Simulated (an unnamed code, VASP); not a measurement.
**IrO2: VASP beside the unnamed code**

Aim: how closely do two programs agree when they are given the same cell, functional and k mesh? The structure shown is the end of the unnamed-code relaxation below.

Main program and level: unnamed code; plane waves, with VASP 6.6.1 beside it; PBEsol.

**1. Starting point**

It takes space group P4_2/mnm (No. 136, tetragonal). The conventional cell has a = 4.277 Å, b = 4.277 Å, c = 3.102 Å, α = 90.00°, β = 90.00°, γ = 90.00°. Nearest to O lie 3 Ir at 1.88 to 1.93 Å. Nearest to Ir lie 6 O at 1.88 to 1.93 Å. Farther neighbours and most contacts between anions are not listed.

**2. The unnamed code: relaxation, PBEsol**

The unnamed code runs on its PAW soft_1 files.

This run makes the geometry at which the two programs are then compared.

The input, input.yaml:

```yaml
crystal:
  lattice:
    - [4.2858455057, 0.0, 0.0]
    - [0.0, 4.2858455057, 0.0]
    - [0.0, 0.0, 3.0893527479]
  atoms:
    - { symbol: O, position: [0.3101704325, 0.3101704325, 0.0] }
    - { symbol: O, position: [0.1898295675, 0.8101704325, 0.5] }
    - { symbol: O, position: [0.6898295675, 0.6898295675, 0.0] }
    - { symbol: O, position: [0.8101704325, 0.1898295675, 0.5] }
    - { symbol: Ir, position: [0.0, 0.0, 0.0] }
    - { symbol: Ir, position: [0.5, 0.5, 0.5] }
kpoints:
  mp_grid: { grid: [8, 8, 12] }
hamiltonian:
  xc: pbesol
  pseudopotentials: { kind: paw, paw: { folder: soft_1 }, xc_functional: pbe }
scf:
  occupations: { method: methfessel_paxton, width: 0.2 }
output:
  forces: true
  stress: true
  eigenvalues: true
relax:
  adjacent_minimum: "off"
  f_tol: 0.001
  max_steps: 60
  cell: { stress_tol: 0.01, fix: [volume] }
```

On the command line:

```console
dft run input.yaml --threads 4 --pin off --max-ram 16384MiB --backend cpu --events-out ev --progress --plain --runs-dir out
```

Numbers of over 12 decimals in the logs are rounded to 6 here.

Log:

```text
Engine: dft, x86_64-unknown-linux-gnu
Pseudopotentials: kind: paw
Pseudopotential: O, paw, valence charge 6, recommended cutoff 420 eV (normal), soft_1/O.paw
Pseudopotential: Ir, paw, valence charge 17, recommended cutoff 420 eV (normal), soft_1/Ir.paw
Functional definition: PBEsol
  exchange = pbesol_x
  correlation = pbesol_c
Crystal: 6 atoms, lattice volume = 56.747 Å³
Basis set: ecut = 420 eV, 1091 PW (Γ), exchange–correlation on 60×60×48 points (8 copies of the dense FFT grid, shifted against one another)
Bands: 35, of which v1, the nominal top of the filled ones, is band 29 counted from 1 (28 counted from 0)
Symmetry: 16 space group operations
Space group: P42/mnm (ITA 136), of the structure as read, at distance tolerance 3.8e-5 Å
k-points: 105 of 768
Non-local potential: O, projectors of the file, l = 0: 2, l = 1: 2, l = 2: 1
Non-local potential: Ir, projectors of the file, l = 0: 3, l = 1: 2, l = 2: 2, l = 3: 1
PAW form: soft (Blöchl's): semilocal exchange-correlation on the pseudo side does not see the compensation charge
PAW frozen core: O, regenerated for the run's functional, and the local potential with it (the file was generated under x = pbe(κ = 0.804, μ = 0.219515), c = pbe(β = 0.066725))
PAW frozen core: Ir, regenerated for the run's functional, and the local potential with it (the file was generated under x = pbe(κ = 0.804, μ = 0.219515), c = pbe(β = 0.066725))
PAW one-centre angular grid: O, 110 points (default); XC on 64 Gauss nodes
PAW one-centre angular grid: Ir, 590 points (default); XC on 64 Gauss nodes
Initial density: superposition of atomic densities (chi_scale 0.1, normalization cell, long waves kept (reshape's long-wave potential 0.00 eV rms))
Initial wavefunctions: pseudopotential atomic-orbital guess
Functional: x = pbesol(κ = 0.804, μ = 0.123457), c = pbesol(β = 0.046)
SCF iter   1: F=—  HF=-25838.904373 eV  |F-HF|=—  |Δ(HF+E_count)|=         —  Δρ=9.50e-2  dr2=1.78e0  ethr=3.10e-3  ⟨swp⟩=5.1  Hψ=13761  notcnv=0
preconditioner: auto → Kerker (q_TF=auto, 2.738 Å⁻¹)  [metal: Δε(μ)=0.022 eV  Ē_g=12.223 eV  σ=0.200 eV  W_gap=0.09  n_scr=18 (ndim 8)  ℏωp=31.9 eV  f_vac=0.000  D(μ)=2.20/eV (n_scr^D=18)]
SCF iter   2: F=—  HF=-25838.715848 eV  |F-HF|=—  |Δ(HF+E_count)|=   1.89e-1  S|Δr|=    0.00e0  Δρ=5.19e-2  dr2=5.82e-1  ethr=3.06e-3  ⟨swp⟩=2.0  Hψ=4957  notcnv=0  defer=10
SCF iter   3: F=—  HF=-25838.637480 eV  |F-HF|=—  |Δ(HF+E_count)|=   7.84e-2  S|Δr|=    0.00e0  Δρ=6.50e-3  dr2=2.35e-2  ethr=1.00e-3  ⟨swp⟩=2.6  Hψ=6239  notcnv=0  defer=10
SCF iter   4: F=—  HF=-25838.640136 eV  |F-HF|=—  |Δ(HF+E_count)|=   2.66e-3  S|Δr|=    0.00e0  Δρ=1.66e-3  dr2=2.11e-3  ethr=4.05e-5  ⟨swp⟩=1.9  Hψ=6176  notcnv=0  defer=102
SCF iter   5: F=—  HF=-25838.640509 eV  |F-HF|=—  |Δ(HF+E_count)|=   3.73e-4  S|Δr|=    0.00e0  Δρ=4.51e-4  dr2=1.20e-4  ethr=3.63e-6  ⟨swp⟩=2.0  Hψ=5275  notcnv=0  defer=102
SCF iter   6: F=—  HF=-25838.640548 eV  |F-HF|=—  |Δ(HF+E_count)|=   3.83e-5  S|Δr|=    0.00e0  Δρ=1.50e-4  dr2=1.34e-5  ethr=2.06e-7  ⟨swp⟩=2.6  Hψ=5686  notcnv=0  defer=102
SCF iter   7: F=—  HF=-25838.640624 eV  |F-HF|=—  |Δ(HF+E_count)|=   7.65e-5  S|Δr|=    0.00e0  Δρ=3.14e-5  dr2=4.76e-7  ethr=2.30e-8  ⟨swp⟩=2.5  Hψ=5750  notcnv=0  defer=107
SCF iter   8: F=-25838.640624 eV  HF=-25838.640624 eV  |F-HF|=1.07e-8  |Δ(HF+E_count)|=   2.43e-7  S|Δr|=    0.00e0  Δρ=6.75e-6  dr2=1.46e-8  ethr=1.72e-10  ⟨swp⟩=9.8  Hψ=14483  notcnv=0
SCF 1 converged in 8 iterations: F = -25838.640624 eV  dr2 = 1.46e-8
  greatest PAW one-centre occupation: 1.000 electrons in one spin orbital (limit 2), on the Ir atom at site 5 (counted from 0), in its partial waves of l = 0
relax step   1: F+E_penalty+E_count = -25838.64062428 eV  Δ(F+E_penalty+E_count) = +0.000e0 eV  max|allowed force component| = 1.087e-2 eV/Å  Δτ_max = 0.0000 Å  P = +39.584 GPa  Ω = 56.747 Å³  fix = [volume]  reactions: volume +39.584 GPa  (8 SCF iters, dr2 threshold 1.00e-7 eV, accepted)
[...]
relax step   2: F+E_penalty+E_count = -25838.64266948 eV  Δ(F+E_penalty+E_count) = -2.045e-3 eV  max|allowed force component| = 7.718e-4 eV/Å  Δτ_max = 0.0029 Å  P = +39.050 GPa  Ω = 56.747 Å³  energy of the carried Pulay correction = -9.837e-17 eV  fix = [volume]  reactions: volume +39.050 GPa  (4 SCF iters, dr2 threshold 6.00e-7 eV, accepted)
[...]
relax step   3: F+E_penalty+E_count = -25838.64266976 eV  Δ(F+E_penalty+E_count) = -2.877e-7 eV  max|allowed force component| = 1.240e-4 eV/Å  Δτ_max = 0.0000 Å  P = +39.054 GPa  Ω = 56.747 Å³  fix = [volume]  reactions: volume +39.054 GPa  (4 SCF iters, dr2 threshold 1.29e-9 eV, accepted)
[...]
relax step   4: F+E_penalty+E_count = -25838.64258384 eV  Δ(F+E_penalty+E_count) = +8.593e-5 eV  max|allowed force component| = 7.640e-5 eV/Å  Δτ_max = 0.0000 Å  P = +39.053 GPa  Ω = 56.747 Å³  fix = [volume]  reactions: volume +39.053 GPa  stress off target by 1.08e-3 GPa on what of the cell is left free  SCF on the basis re-selected at this cell (its energy is not comparable with the rows above)  (6 SCF iters)
basis re-selected at this cell: Δ(F+E_penalty+E_count) = +8.593e-5 eV, ΔP = -0.001 GPa vs the last step (what re-selecting the basis moved, of the pressure what is left beyond the Pulay correction that the steps carried, after the strain that the cell walked since its last selection, with what the two solves' SCF thresholds leave and, on support functions, any second-order correction that the steps lacked; it is no m [...]
SCF converged after 6 iterations
Stability not checked: this state was not tested for a lower state beside it, because cold or Methfessel-Paxton smearing, or corrected tetrahedra, fill the levels in a way that the test cannot read (fill_not_monotonic; see scf.lower_state_search)
Free energy (F): -25838.642584 eV
Harris-Foulkes:  -25838.642584 eV  (|F-HF|=1.46e-11)
Internal energy: -25838.646439 eV  (E = F + TS)
E sigma→0 (E₀):  -25838.643548 eV
Entropy (-TS):   0.003855 eV (0.643 meV/atom)
Fermi energy:    17.219476 eV
--- Per-component energies (eV) ---
  E_band       = -337.654183
  E_kinetic    = 1766.041072
  E_local      = -4162.921994  (includes V_loc(G=0)·N_el)
  E_nonlocal   = 603.046515
  E_hartree    = 1536.281314
  E_xc         = -740.685616
  E_vxc        = -875.625554  (∫ρ·V_xc dr)
  E_paw        = -18890.072582  (= ΣΔE_a)
  E_vpaw       = -740.760393  (= ΣTr[D̂ρ^β])
  E_aug_tail   = 0.003526  (compensation charges beyond the density's cutoff)
  E_ewald      = -5951.010522
  E_core_change = 0.671848  (= ΣΔE_core)
  E_smearing   = 0.003855  (= −TS)
  E_closure    = 0.000000  (closes the sum)
  Σ components = -25838.642584   (vs F -25838.642584, Δ=0.00e0)
--- Forces (eV/Å), atoms counted from 1 ---
  atom   1  O      0.00007640     0.00007640     0.00000000
  atom   2  O     -0.00007640     0.00007640     0.00000000
  atom   3  O     -0.00007640    -0.00007640     0.00000000
  atom   4  O      0.00007640    -0.00007640     0.00000000
  atom   5  Ir     0.00000000    -0.00000000     0.00000000
  atom   6  Ir     0.00000000     0.00000000     0.00000000
  max |Σ_I F_I| component: 2.95e-17 eV/Å
--- Stress (GPa, compression-positive) ---
       39.053493       0.000000       0.000000
        0.000000      39.053493       0.000000
        0.000000       0.000000      39.051870
  P = ⅓ Tr σ = 39.0530 GPa (390.530 kbar)
--- Band table (eV; the first three rows and the last of 105) ---
  k-point 0: bands = [... 25 lower, 14.3426, 14.3426, 14.6711, 14.8491, 18.6675, 18.7715, 22.1352, 22.1734, ... 2 higher]
  k-point 1: bands = [... 25 lower, 14.7279, 14.9048, 14.9048, 14.9320, 18.6866, 18.8345, 21.9180, 21.9180, ... 2 higher]
  k-point 2: bands = [... 25 lower, 15.0330, 15.0474, 15.6649, 15.6649, 18.4416, 19.2772, 21.3636, 21.3636, ... 2 higher]
  k-point 104: bands = [... 25 lower, 14.9108, 15.7515, 15.7515, 16.6651, 16.6651, 19.7628, 19.7628, 21.1733, ... 2 higher]
--- Relaxed structure (3 steps of the walk, 3 accepted, 1 SCFs on fresh bases) ---
  F+E_penalty+E_count = -25838.64258384 eV   max|allowed force component| = 7.640e-5 eV/Å   (the final SCF, on the basis selected at the relaxed cell)
  cell:  # Å, volume = 56.7467 Å³
    - [4.277122, 0.0, 0.0]
    - [0.0, 4.277122, 0.0]
    - [0.0, 0.0, 3.101967]
  atoms:
    - { symbol: O, position: [0.310651, 0.310651, 0.0] }
    - { symbol: O, position: [0.189349, 0.810651, 0.5] }
    - { symbol: O, position: [0.689349, 0.689349, 0.0] }
    - { symbol: O, position: [0.810651, 0.189349, 0.5] }
    - { symbol: Ir, position: [0, 0, 0.0] }
    - { symbol: Ir, position: [0.5, 0.5, 0.5] }
```

Run time: 10 s. Hardware: 4 threads of Intel Xeon Platinum 8259CL at 2.50GHz (Skylake/Cascade Lake), shared host; peak memory 0.54 GiB.

**3. VASP: single point, PBEsol, pair 1**

The same cell, functional, mesh and smearing now go to VASP, with its own data sets.

Lines of VASP's logs that name or quote its potential files are left out.

The input, INCAR:

```
SYSTEM = IrO2
PREC = Accurate
ENCUT = 600
EDIFF = 1E-06
NELM = 120
ISMEAR = 1
SIGMA = 0.2
LREAL = .FALSE.
ALGO = Normal
GGA = PS
NBANDS = 27
LASPH = .TRUE.
LORBIT = 11
LWAVE = .FALSE.
LCHARG = .FALSE.
ISIF = 2
GGA_COMPAT = .FALSE.
KPAR = 2
```

The input, POSCAR:

```
IrO2
1.0
    4.2771223199      0.0000000000      0.0000000000
    0.0000000000      4.2771223199      0.0000000000
    0.0000000000      0.0000000000      3.1019670606
O Ir
4 2
Direct
    0.3106506864      0.3106506864      0.0000000000
    0.1893493136      0.8106506864      0.5000000000
    0.6893493136      0.6893493136      0.0000000000
    0.8106506864      0.1893493136      0.5000000000
    0.0000000000      0.0000000000      0.0000000000
    0.5000000000      0.5000000000      0.5000000000
```

The input, KPOINTS:

```
Automatic mesh
0
Gamma
8 8 12
0 0 0
```

The projector-augmented-wave data sets are O and Ir (PBE family, release 64).

On the command line:

```console
mpirun -np 2 vasp_std
```

Log:

```text
[banner, memory and clock lines left out]
running    2 mpi-ranks, on    1 nodes
 distrk:  each k-point on    1 cores,    2 groups
 distr:  one band on    1 cores,    1 groups

 POSCAR found type information on POSCAR O Ir
 POSCAR found :  2 types and       6 ions
|                                                                             |
|               ----> ADVICE to this user running VASP <----                  |
|                                                                             |
|     You enforced a specific xc type in the INCAR file but a different       |
|     [... a line on the potential file left out ...]
|     I HOPE YOU KNOW WHAT YOU ARE DOING!                                     |
|                                                                             |

 LDA part: xc-table for (Slater+PW92), standard interpolation
 POSCAR, INCAR and KPOINTS ok, starting setup
 FFT: planning ... GRIDC
 FFT: planning ... GRID_SOFT
 FFT: planning ... GRID
 WAVECAR not read
 entering main loop
       N       E                     dE             d eps       ncg     rms          rms(c)
DAV:   1     0.523990889629E+03    0.52399E+03   -0.23553E+04  5670   0.177E+03
DAV:   2     0.600478196912E+01   -0.51799E+03   -0.49942E+03  5771   0.483E+02
DAV:   3    -0.498089261503E+02   -0.55814E+02   -0.54049E+02  7385   0.167E+02
DAV:   4    -0.517859334065E+02   -0.19770E+01   -0.19643E+01  6693   0.305E+01
DAV:   5    -0.518309499802E+02   -0.45017E-01   -0.44991E-01  7330   0.464E+00    0.641E+01
DAV:   6    -0.451364671020E+02    0.66945E+01   -0.29262E+01  8470   0.547E+01    0.269E+01
DAV:   7    -0.448334237732E+02    0.30304E+00   -0.30268E+00  8511   0.221E+01    0.179E+01
DAV:   8    -0.447106990859E+02    0.12272E+00   -0.25584E-01  8833   0.663E+00    0.108E+00
DAV:   9    -0.447088039233E+02    0.18952E-02   -0.27817E-02  6062   0.116E+00    0.171E-01
DAV:  10    -0.447087095043E+02    0.94419E-04   -0.28160E-03  6837   0.647E-01    0.129E-01
DAV:  11    -0.447086065031E+02    0.10300E-03   -0.39944E-04  8607   0.251E-01    0.447E-02
DAV:  12    -0.447085979702E+02    0.85329E-05   -0.44616E-05  6305   0.512E-02    0.748E-03
DAV:  13    -0.447085977609E+02    0.20932E-06   -0.21773E-06  4502   0.122E-02
   1 F= -.44708598E+02 E0= -.44709859E+02  d E =0.378465E-02
```

From OUTCAR (step 3):

```text
ion  position               nearest neighbor table
   1  0.311  0.311  0.000-   5 1.88   6 1.93   6 1.93
   2  0.189  0.811  0.500-   6 1.88   5 1.93   5 1.93
   3  0.689  0.689  0.000-   5 1.88   6 1.93   6 1.93
   4  0.811  0.189  0.500-   6 1.88   5 1.93   5 1.93
   5  0.000  0.000  0.000-   1 1.88   3 1.88   2 1.93   4 1.93   2 1.93   4 1.93   6 3.40   6 3.40
                             6 3.40   6 3.40   6 3.40   6 3.40   6 3.40   6 3.40
   6  0.500  0.500  0.500-   2 1.88   4 1.88   3 1.93   1 1.93   1 1.93   3 1.93   5 3.40   5 3.40
                             5 3.40   5 3.40   5 3.40   5 3.40   5 3.40   5 3.40

  LATTYP: Found a simple tetragonal cell.
 ALAT       =     4.2771223199
 C/A-ratio  =     0.7252462821

 Subroutine GETGRP returns: Found 16 space group operations
 (whereof  8 operations were pure point group operations)

The static configuration has the point symmetry D_2h.
 The point group associated with its full space group is D_4h.

 Found    105 irreducible k-points:

   k-points           NKPTS =    105   k-points in BZ     NKDIM =    105   number of bands    NBANDS=     27

   dimension x,y,z NGX =    36 NGY =   36 NGZ =   28
   dimension x,y,z NGXF=    72 NGYF=   72 NGZF=   56

   ENCUT  =  600.0 eV  44.10 Ry    6.64 a.u.   8.54  8.54  6.20*2*pi/ulx,y,z

   NELECT =      42.0000    total number of electrons

 k-points in reciprocal lattice and weights: Automatic mesh
   0.00000000  0.00000000  0.00000000       0.001
   0.12500000  0.00000000  0.00000000       0.005
   0.25000000  0.00000000  0.00000000       0.005
   0.37500000  0.00000000  0.00000000       0.005
   0.50000000  0.00000000  0.00000000       0.003
   0.12500000  0.12500000  0.00000000       0.005
   0.25000000  0.12500000  0.00000000       0.010
   0.37500000  0.12500000  0.00000000       0.010
   0.50000000  0.12500000  0.00000000       0.005
[...]
0.50000000  0.37500000  0.50000000       0.005
   0.50000000  0.50000000  0.50000000       0.001

 average (electrostatic) potential at core
       1 -69.2471       2 -69.2471       3 -69.2471       4 -69.2471       5 -51.7702
       6 -51.7702

 E-fermi :   7.9579

 k-point     1 :       0.0000    0.0000    0.0000
  band No.  band energies     occupation
    ...
     17       4.9782      2.00000
     18       5.0544      2.00000
     19       5.0544      2.00000
     20       5.4082      2.00000
     21       5.5592      2.00000
     22       9.3416     -0.00000
     23       9.5043     -0.00000
     24      12.8742      0.00000
     25      12.8742      0.00000
     26      12.8907      0.00000
    ...

 k-point     2 :       0.1250    0.0000    0.0000
  band No.  band energies     occupation
    ...
     17       5.2225      2.00000
     18       5.2385      2.00000
     19       5.4304      2.00000
     20       5.6285      2.00000
     21       5.8028      2.00000
     22       9.3280     -0.00000
     23       9.6560     -0.00000
     24      12.7474      0.00000
     25      12.7822      0.00000
     26      13.1620      0.00000
    ...

 k-point     3 :       0.2500    0.0000    0.0000
  band No.  band energies     occupation
    ...
     17       5.6190      2.00000
     18       5.6833      2.00000
     19       6.0218      2.00000
     20       6.1107      2.00000
     21       6.2061      2.00000
     22       8.8729     -0.00000
     23      10.4424     -0.00000
     24      12.4447      0.00000
     25      12.5408      0.00000
     26      13.7795      0.00000
    ...

  Total       15.3057450     15.3057450     15.9349905     -0.0000000      0.0000000      0.0000000
  in kB      432.1400651    432.1400651    449.9060852     -0.0000000      0.0000000      0.0000000
  external PRESSURE =     438.0620718 kB  Pullay stress =       0.0000000 kB

  energy-cutoff  :      600.00
  volume of cell :       56.75
      direct lattice vectors                 reciprocal lattice vectors
     4.277122320  0.000000000  0.000000000     0.233802058  0.000000000  0.000000000
     0.000000000  4.277122320  0.000000000     0.000000000  0.233802058  0.000000000
     0.000000000  0.000000000  3.101967061     0.000000000  0.000000000  0.322376086

 POSITION                                       TOTAL-FORCE (eV/Angst)
 -----------------------------------------------------------------------------------
      1.32869      1.32869      0.00000         0.009685      0.009685      0.000000
      0.80987      3.46725      1.55098        -0.009685      0.009685      0.000000
      2.94843      2.94843      0.00000        -0.009685     -0.009685     -0.000000
      3.46725      0.80987      1.55098         0.009685     -0.009685     -0.000000
      0.00000      0.00000      0.00000        -0.000000     -0.000000      0.000000
      2.13856      2.13856      1.55098        -0.000000     -0.000000      0.000000
 -----------------------------------------------------------------------------------
    total drift:                                0.000000      0.000000      0.000000

  FREE ENERGIE OF THE ION-ELECTRON SYSTEM (eV)
  ---------------------------------------------------
  free  energy   TOTEN  =       -44.7085977609 eV

  energy  without entropy=      -44.7123824075  energy(sigma->0) =      -44.70985931

 total charge
# of ion       s       p       d       tot
------------------------------------------
    1        1.548   3.532   0.000   5.081
    2        1.548   3.532   0.000   5.081
    3        1.548   3.532   0.000   5.081
    4        1.548   3.532   0.000   5.081
    5        0.716   1.039   7.113   8.868
    6        0.716   1.039   7.113   8.868
--------------------------------------------------
tot          7.624  16.208  14.227  38.058

[... 3 further parts left out ...]
```

This run has no spin polarisation, so a moment on Ir, if there is one, isn't seen.

**4. Differences**

Known differences besides the potentials themselves: the data sets hold 58 valence electrons in the unnamed code (on its PAW soft_1 files) and 42 in VASP; the cutoff is 420 eV in the unnamed code and 600 eV in VASP; the unnamed code makes its cores anew for this functional, VASP keeps those of its PBE data sets; the unnamed code's pressure holds a Pulay correction, VASP's none. Total energies have different zeros and are not compared.

Both answers:

| quantity | unnamed code | VASP | difference |
| --- | --- | --- | --- |
| pressure (GPa) | 39.05 | 43.81 | -4.75 |

The largest component of a force difference here is 10 meV/Å.

**5. The unnamed code: relaxation, PBEsol**

This run makes the geometry at which the two programs are then compared. The cell compared in this pair holds 58.01 Å³, against 56.75 Å³ for the pair before.

The structure compared here is the end of the unnamed-code relaxation.

input.yaml, the sections that differ from step 2:

```yaml
crystal:
  lattice:
    - [4.3257662344, 0.0, 0.0]
    - [0.0, 4.3257662344, 0.0]
    - [0.0, 0.0, 3.099986113]
  atoms:
    - { symbol: O, position: [0.3097387565, 0.3097387565, 0.0] }
    - { symbol: O, position: [0.1902612435, 0.8097387565, 0.5] }
    - { symbol: O, position: [0.6902612435, 0.6902612435, 0.0] }
    - { symbol: O, position: [0.8097387565, 0.1902612435, 0.5] }
    - { symbol: Ir, position: [0.0, 0.0, 0.0] }
    - { symbol: Ir, position: [0.5, 0.5, 0.5] }
# kpoints, hamiltonian, scf, output, relax: as in step 2
```

On the command line:

```console
dft run input.yaml --threads 4 --pin off --max-ram 16384MiB --backend cpu --events-out ev --progress --plain --runs-dir out
```

Log:

```text
[...]
Crystal: 6 atoms, lattice volume = 58.008 Å³
Basis set: ecut = 420 eV, 1139 PW (Γ), exchange–correlation on 60×60×48 points (8 copies of the dense FFT grid, shifted against one another)
Bands: 35, of which v1, the nominal top of the filled ones, is band 29 counted from 1 (28 counted from 0)
Symmetry: 16 space group operations
[...]
k-points: 105 of 768
[...]
cell:  # Å, volume = 58.0077 Å³
    - [4.317360, 0, 0.0]
    - [0, 4.317360, 0.0]
    - [0.0, 0.0, 3.112069]
  atoms:
    - { symbol: O, position: [0.310170, 0.310170, 0.0] }
    - { symbol: O, position: [0.189830, 0.810170, 0.500000] }
    - { symbol: O, position: [0.689830, 0.689830, 0.0] }
    - { symbol: O, position: [0.810170, 0.189830, 0.500000] }
    - { symbol: Ir, position: [0, 0, 0.0] }
    - { symbol: Ir, position: [0.5, 0.5, 0.500000] }
[key lines of the parts left out:]
SCF converged after 6 iterations
Free energy (F): -25838.911402 eV
Fermi energy:    16.667976 eV
P = ⅓ Tr σ = 29.4164 GPa (294.164 kbar)
```

Wall time 12 s (4 threads of Intel Xeon Platinum 8259CL at 2.50GHz (Skylake/Cascade Lake), shared host); peak memory 0.55 GiB.

[end of part 1 of 2]

[Lines on the potential files, build, host, timing and source positions are cut from VASP's logs without a mark.]

[Logs are printed without paths, hosts, clocks, repeated set-up lines and the standing remarks that a program may print on its own settings, such as how far it seeks lower states.]

[Hosts, paths, dates, database ids (printed as entryN), source tags and the programs' standing remarks are cut or masked in the printed files.]

[VASP runs that did not converge can be left out without a line of their own.]
